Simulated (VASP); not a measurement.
# ScGePd (P-62m) in VASP: single point with PBEsol

Aim: the single point of ScGePd with PBEsol.

All numbers are computed with VASP 6.6.1; they aren't measurements. Logs are shortened: lines on timing, memory, paths and dates and some standing lists are left out, and cuts for length are marked.

## 1. The cell of the first run

It takes space group P-62m (No. 189, hexagonal). The conventional cell has a = 6.636 Å, b = 6.636 Å, c = 3.940 Å, α = 90.00°, β = 90.00°, γ = 120.00°. Within 3.7 Å of Sc (site symmetry m2m) lie 5 Ge at 2.79 to 2.81 Å and 6 Pd at 2.94 to 3.14 Å and 4 Sc at 3.43 Å. Within 3.4 Å of Ge (site symmetry -6) lie 3 Pd at 2.54 Å and 6 Sc at 2.79 Å. Within 3.4 Å of Ge (site symmetry -62m) lie 6 Pd at 2.57 Å and 3 Sc at 2.81 Å. Within 3.4 Å of Pd (site symmetry m2m) lie 4 Ge at 2.54 to 2.57 Å and 2 Pd at 2.85 Å and 6 Sc at 2.94 to 3.14 Å.

## 2. Single point, PBEsol

File INCAR:

```
SYSTEM = ScGePd
PREC     = Accurate       ! precision mode
ENCUT    = 520            ! plane-wave cutoff, eV
EDIFF    = 1E-6           ! SCF threshold, eV
ISMEAR   = -1             ! smearing method
SIGMA    = 0.1            ! smearing width, eV
LREAL    = .False.        ! projectors in reciprocal space
LASPH    = .True.         ! aspherical terms in the spheres
NELM     = 60             ! most SCF steps
ALGO     = Normal         ! electronic algorithm
ISIF     = 2              ! what is computed and relaxed
LWAVE    = .False.        ! write WAVECAR
LCHARG   = .False.        ! write CHGCAR
GGA      = PS             ! functional
NBANDS   = 62             ! bands
```

File KPOINTS:

```
regular mesh
0
Gamma
  4 4 6
  0 0 0
```

File POSCAR:

```
ScGePd
1.0
    6.6356150095      0.0000000028      0.0000000000
   -3.3178075072      5.7466111665      0.0000000000
    0.0000000000      0.0000000000      3.9401933855
Sc Ge Pd
3 3 3
Direct
    0.0000000000      0.5762978068      0.0000000000
    0.4237021932      0.4237021932      0.0000000000
    0.5762978068      0.0000000000      0.0000000000
    0.3333333333      0.6666666667      0.5000000000
    0.6666666667      0.3333333333      0.5000000000
    0.0000000000      0.0000000000      0.0000000000
    0.0000000000      0.2477725184      0.5000000000
    0.7522274816      0.7522274816      0.5000000000
    0.2477725184      0.0000000000      0.5000000000
```

Potentials or basis: VASP PAW PBE potentials, release 64 (Sc_sv, Ge_d, Pd).

Started as:

```bash
> cat potpaw_PBE.64/Sc_sv/POTCAR potpaw_PBE.64/Ge_d/POTCAR potpaw_PBE.64/Pd/POTCAR > POTCAR
> mpirun -np 1 vasp_std > vasp.out
```

OUTCAR:

```text
SYSTEM = ScGePd
   PREC = Accurate
   ENCUT = 520
   EDIFF = 1E-6
   ISMEAR = -1
   LREAL = .False.
   LASPH = .True.
   NELM = 60
   ISIF = 2
   GGA = PS

 ion  position               nearest neighbor table
   1  0.000  0.576  0.000-   4 2.79   4 2.79   5 2.79   5 2.79   6 2.81   7 2.94   7 2.94   9 3.14
                             9 3.14   8 3.14   8 3.14
   2  0.424  0.424  0.000-   4 2.79   4 2.79   5 2.79   5 2.79   6 2.81   8 2.94   8 2.94   9 3.14
                             9 3.14   7 3.14   7 3.14
   3  0.576  0.000  0.000-   5 2.79   5 2.79   4 2.79   4 2.79   6 2.81   9 2.94   9 2.94   7 3.14
                             7 3.14   8 3.14   8 3.14
   4  0.333  0.667  0.500-   9 2.54   7 2.54   8 2.54   1 2.79   1 2.79   3 2.79   3 2.79   2 2.79
                             2 2.79
   5  0.667  0.333  0.500-   7 2.54   9 2.54   8 2.54   3 2.79   3 2.79   1 2.79   1 2.79   2 2.79
                             2 2.79
   6  0.000  0.000  0.000-   8 2.57   8 2.57   7 2.57   7 2.57   9 2.57   9 2.57   2 2.81   1 2.81
                             3 2.81
   7  0.000  0.248  0.500-   5 2.54   4 2.54   6 2.57   6 2.57   8 2.85   9 2.85   1 2.94   1 2.94
                             3 3.14   3 3.14   2 3.14   2 3.14
   8  0.752  0.752  0.500-   5 2.54   4 2.54   6 2.57   6 2.57   7 2.85   9 2.85   2 2.94   2 2.94
                             3 3.14   3 3.14   1 3.14   1 3.14
   9  0.248  0.000  0.500-   4 2.54   5 2.54   6 2.57   6 2.57   8 2.85   7 2.85   3 2.94   3 2.94
                             1 3.14   1 3.14   2 3.14   2 3.14

  LATTYP: Found a hexagonal cell.
 ALAT       =     6.6356150095
 C/A-ratio  =     0.5937947545

  Lattice vectors:

 A1 = (   6.6356150095,   0.0000000028,   0.0000000000)
 A2 = (  -3.3178075072,   5.7466111665,   0.0000000000)
 A3 = (   0.0000000000,   0.0000000000,   3.9401933855)

Analysis of symmetry for initial positions (statically):
=====================================================================
 Subroutine PRICEL returns:
 Original cell was already a primitive cell.

 Routine SETGRP: Setting up the symmetry group for a
 hexagonal supercell.

 Subroutine GETGRP returns: Found 12 space group operations
 (whereof 12 operations were pure point group operations)
 out of a pool of 24 trial point group operations.

The static configuration has the point symmetry D_3h.

Analysis of symmetry for dynamics (positions and initial velocities):
=====================================================================
 Subroutine PRICEL returns:
 Original cell was already a primitive cell.

[... 120 lines left out ...]
   POTIM  = 0.5000    time-step for ionic-motion
   TEBEG  =    0.0;   TEEND  =   0.0 temperature during run
   PSTRESS=    0.0 pullay stress
   NELECT =     105.0000    total number of electrons
   NUPDOWN=      -1.0000    fix difference up-down
   EMIN   =  10.00;   EMAX   =-10.00  energy-range for DOS
   EFERMI =   0.00;   METHOD = LEGACY
   ISMEAR =    -1;   SIGMA  =   0.10  broadening in eV -4-tet -1-fermi 0-gaus
   EFERMI_NEDOS =   21; number of points for ismear=-14 and -15
   IALGO  =     38    algorithm
   IMIX   =      4    mixing-type and parameters
     AMIX     =   0.40;   BMIX     =  1.00
     AMIX_MAG =   1.60;   BMIX_MAG =  1.00
  volume/ion in A,a.u.               =      16.69       112.66
  Fermi-wavevector in a.u.,A,eV,Ry     =   1.452784  2.745364 28.716208  2.110582
  Thomas-Fermi vector in A             =   2.570126
   LORBIT       =      0    0 simple, 1 ext, 2 COOP (PROOUT), +10 PAW based schemes
   GGA     = PS    functional components
   LHFCALC =     F    Hartree Fock is set to
   AEXX    =    0.0000 exact exchange contribution
   IVDW    =     0    specifies the selected vdW correction
   LEPSILON=     F    determine dielectric tensor
   LRPA    =     F    only Hartree local field effects (RPA)
 non-spin polarized calculation
  energy-cutoff  :      520.00
  volume of cell :      150.25
 maximum number of plane-waves:      4089
 NGX is ok and might be reduce to    50
   NGX = 25   NGY = 25   NGZ = 15

 number of electron     105.0000018 magnetization

 Free energy of the ion-electron system (eV)
  ---------------------------------------------------
  ext. energy  EPLUGINS =         0.00000000
  ---------------------------------------------------
  free energy    TOTEN  =       -61.51770824 eV

  energy without entropy =      -61.37591758  energy(sigma->0) =      -61.44681291

 E-fermi :   7.6011     XC(G=0): -12.0864

 val. band max:        7.5443420111   @ k =   0.2500   0.2500   0.0000
 cond. band min:       7.6212953283   @ k =   0.2500   0.2500   0.1667
 fundamental gap:      0.0769533172
 Fermi energy:         7.6011444072

 k-point     1 :       0.0000    0.0000    0.0000
  band No.  band energies     occupation
      1     -41.6481      2.00000
      2     -41.6307      2.00000
      3     -41.6307      2.00000
      4     -20.4530      2.00000
      5     -20.4408      2.00000
      6     -20.4408      2.00000
[... 1029 lines left out ...]
     61      10.2378      0.00000
     62      10.4490      0.00000

------------------------ aborting loop because EDIFF is reached ----------------------------------------

  FORCE on cell =-STRESS in cart. coord.  units (eV):
  Direction    XX          YY          ZZ          XY          YZ          ZX
  --------------------------------------------------------------------------------------
  -------------------------------------------------------------------------------------
  Total        0.1354931      0.1354931      0.1715280     -0.0000000     -0.0000000     -0.0000000
  in kB        1.4448320      1.4448320      1.8290897     -0.0000000     -0.0000000     -0.0000000
  external PRESSURE =       1.5729179 kB  Pullay stress =       0.0000000 kB

 VOLUME and BASIS-vectors are now :
 -----------------------------------------------------------------------------
  energy-cutoff  :      520.00
  volume of cell :      150.25
      direct lattice vectors                 reciprocal lattice vectors
     6.635615010  0.000000003  0.000000000     0.150701932  0.087007801  0.000000000
    -3.317807507  5.746611167  0.000000000    -0.000000000  0.174015602  0.000000000
     0.000000000  0.000000000  3.940193386     0.000000000  0.000000000  0.253794650

 POSITION                                       TOTAL-FORCE (eV/Angst)
 -----------------------------------------------------------------------------------
     -1.91205      3.31176      0.00000        -0.000870      0.001506      0.000000
      1.40576      2.43485      0.00000        -0.000870     -0.001506      0.000000
      3.82409      0.00000      0.00000         0.001739      0.000000     -0.000000
     -0.00000      3.83107      1.97010         0.000000     -0.000000      0.000000
      3.31781      1.91554      1.97010         0.000000     -0.000000      0.000000
      0.00000      0.00000      0.00000         0.000000     -0.000000      0.000000
     -0.82206      1.42385      1.97010         0.003752     -0.006499      0.000000
      2.49575      4.32276      1.97010         0.003752      0.006499      0.000000
      1.64412      0.00000      1.97010        -0.007504     -0.000000      0.000000
 -----------------------------------------------------------------------------------
    total drift:                                0.000005      0.000009     -0.000001

  FREE ENERGIE OF THE ION-ELECTRON SYSTEM (eV)
  ---------------------------------------------------
  free  energy   TOTEN  =       -61.5177082410 eV

  energy  without entropy=      -61.3759175847  energy(sigma->0) =      -61.44681291
```

OSZICAR:

```text
N       E                     dE             d eps       ncg     rms          rms(c)
DAV:   1     0.184749731240E+04    0.18475E+04   -0.44644E+04  2406   0.361E+03
DAV:   2     0.333841544687E+03   -0.15137E+04   -0.14689E+04  2088   0.117E+03
DAV:   3    -0.254445534846E+02   -0.35929E+03   -0.34761E+03  2624   0.373E+02
DAV:   4    -0.656624207849E+02   -0.40218E+02   -0.38917E+02  2920   0.132E+02
DAV:   5    -0.676350202329E+02   -0.19726E+01   -0.19497E+01  3088   0.317E+01    0.200E+01
DAV:   6    -0.618947772384E+02    0.57402E+01   -0.19453E+01  3088   0.455E+01    0.658E+00
DAV:   7    -0.618466300713E+02    0.48147E-01   -0.74111E+00  2968   0.179E+01    0.446E+00
DAV:   8    -0.615624883922E+02    0.28414E+00   -0.10842E+00  2976   0.749E+00    0.216E+00
DAV:   9    -0.615248403856E+02    0.37648E-01   -0.27724E-01  2984   0.350E+00    0.644E-01
DAV:  10    -0.615175679142E+02    0.72725E-02   -0.61752E-02  2952   0.202E+00    0.147E-01
DAV:  11    -0.615176887338E+02   -0.12082E-03   -0.28917E-03  2936   0.524E-01    0.595E-02
DAV:  12    -0.615177097028E+02   -0.20969E-04   -0.21317E-04  3040   0.120E-01    0.204E-02
DAV:  13    -0.615177077894E+02    0.19135E-05   -0.18228E-05  2768   0.356E-02    0.577E-03
DAV:  14    -0.615177082410E+02   -0.45160E-06   -0.94616E-07  1458   0.833E-03
   1 F= -.61517708E+02 E0= -.61446813E+02  d E =-.141791E+00
```

stdout:

```text
POSCAR found type information on POSCAR ScGePd
 POSCAR found :  3 types and       9 ions
 scaLAPACK will be used
 -----------------------------------------------------------------------------
|                                                                             |
|                                                                             |
|     You enforced a specific xc type in the INCAR file but a different       |
|     I HOPE YOU KNOW WHAT YOU ARE DOING!                                     |
|                                                                             |
 -----------------------------------------------------------------------------

 LDA part: xc-table for (Slater+PW92), standard interpolation
 POSCAR, INCAR and KPOINTS ok, starting setup
 FFT: planning ... GRIDC
 FFT: planning ... GRID_SOFT
 FFT: planning ... GRID
 WAVECAR not read
 entering main loop
```

Run time: 3.1 min. Hardware: 1 thread of Intel Xeon Platinum 8259CL at 2.50GHz (Skylake/Cascade Lake), shared host; peak memory 0.33 GiB.

What came out:

- Free energy: -61.5177 eV
- Pressure: 0.2 GPa
- Largest force: 0.008 eV/Å

Forces on the atoms (eV/Å):
```
Sc  -0.001  0.002  0.000
Sc  -0.001 -0.002  0.000
Sc   0.002  0.000  0.000
Ge   0.000  0.000  0.000
Ge   0.000  0.000  0.000
Ge   0.000  0.000  0.000
Pd   0.004 -0.006  0.000
Pd   0.004  0.006  0.000
Pd  -0.008  0.000  0.000
```

Levels at points of the mesh, in eV from the Fermi level:
```
           k point  band 48  band 49  band 50  band 51  band 52  band 53  band 54  band 55  band 56  band 57
(0.00, 0.00, 0.00)    -1.95    -1.34    -0.44    -0.43     0.04     0.64     0.64     1.25     1.25     1.38
(0.50, 0.00, 0.00)    -0.92    -0.86    -0.66    -0.18     0.20     0.34     0.43     0.56     0.59     1.25
(0.00, 0.00, 0.50)    -1.77    -1.55    -1.55    -1.32    -1.18    -0.96    -0.96     1.63     1.63     1.70
(0.50, 0.00, 0.50)    -2.40    -2.37    -1.49    -1.19    -1.10    -1.07     0.04     1.44     1.77     1.97
```

Caveat: the PAW data sets were made with another functional, which shifts forces and pressure a little.
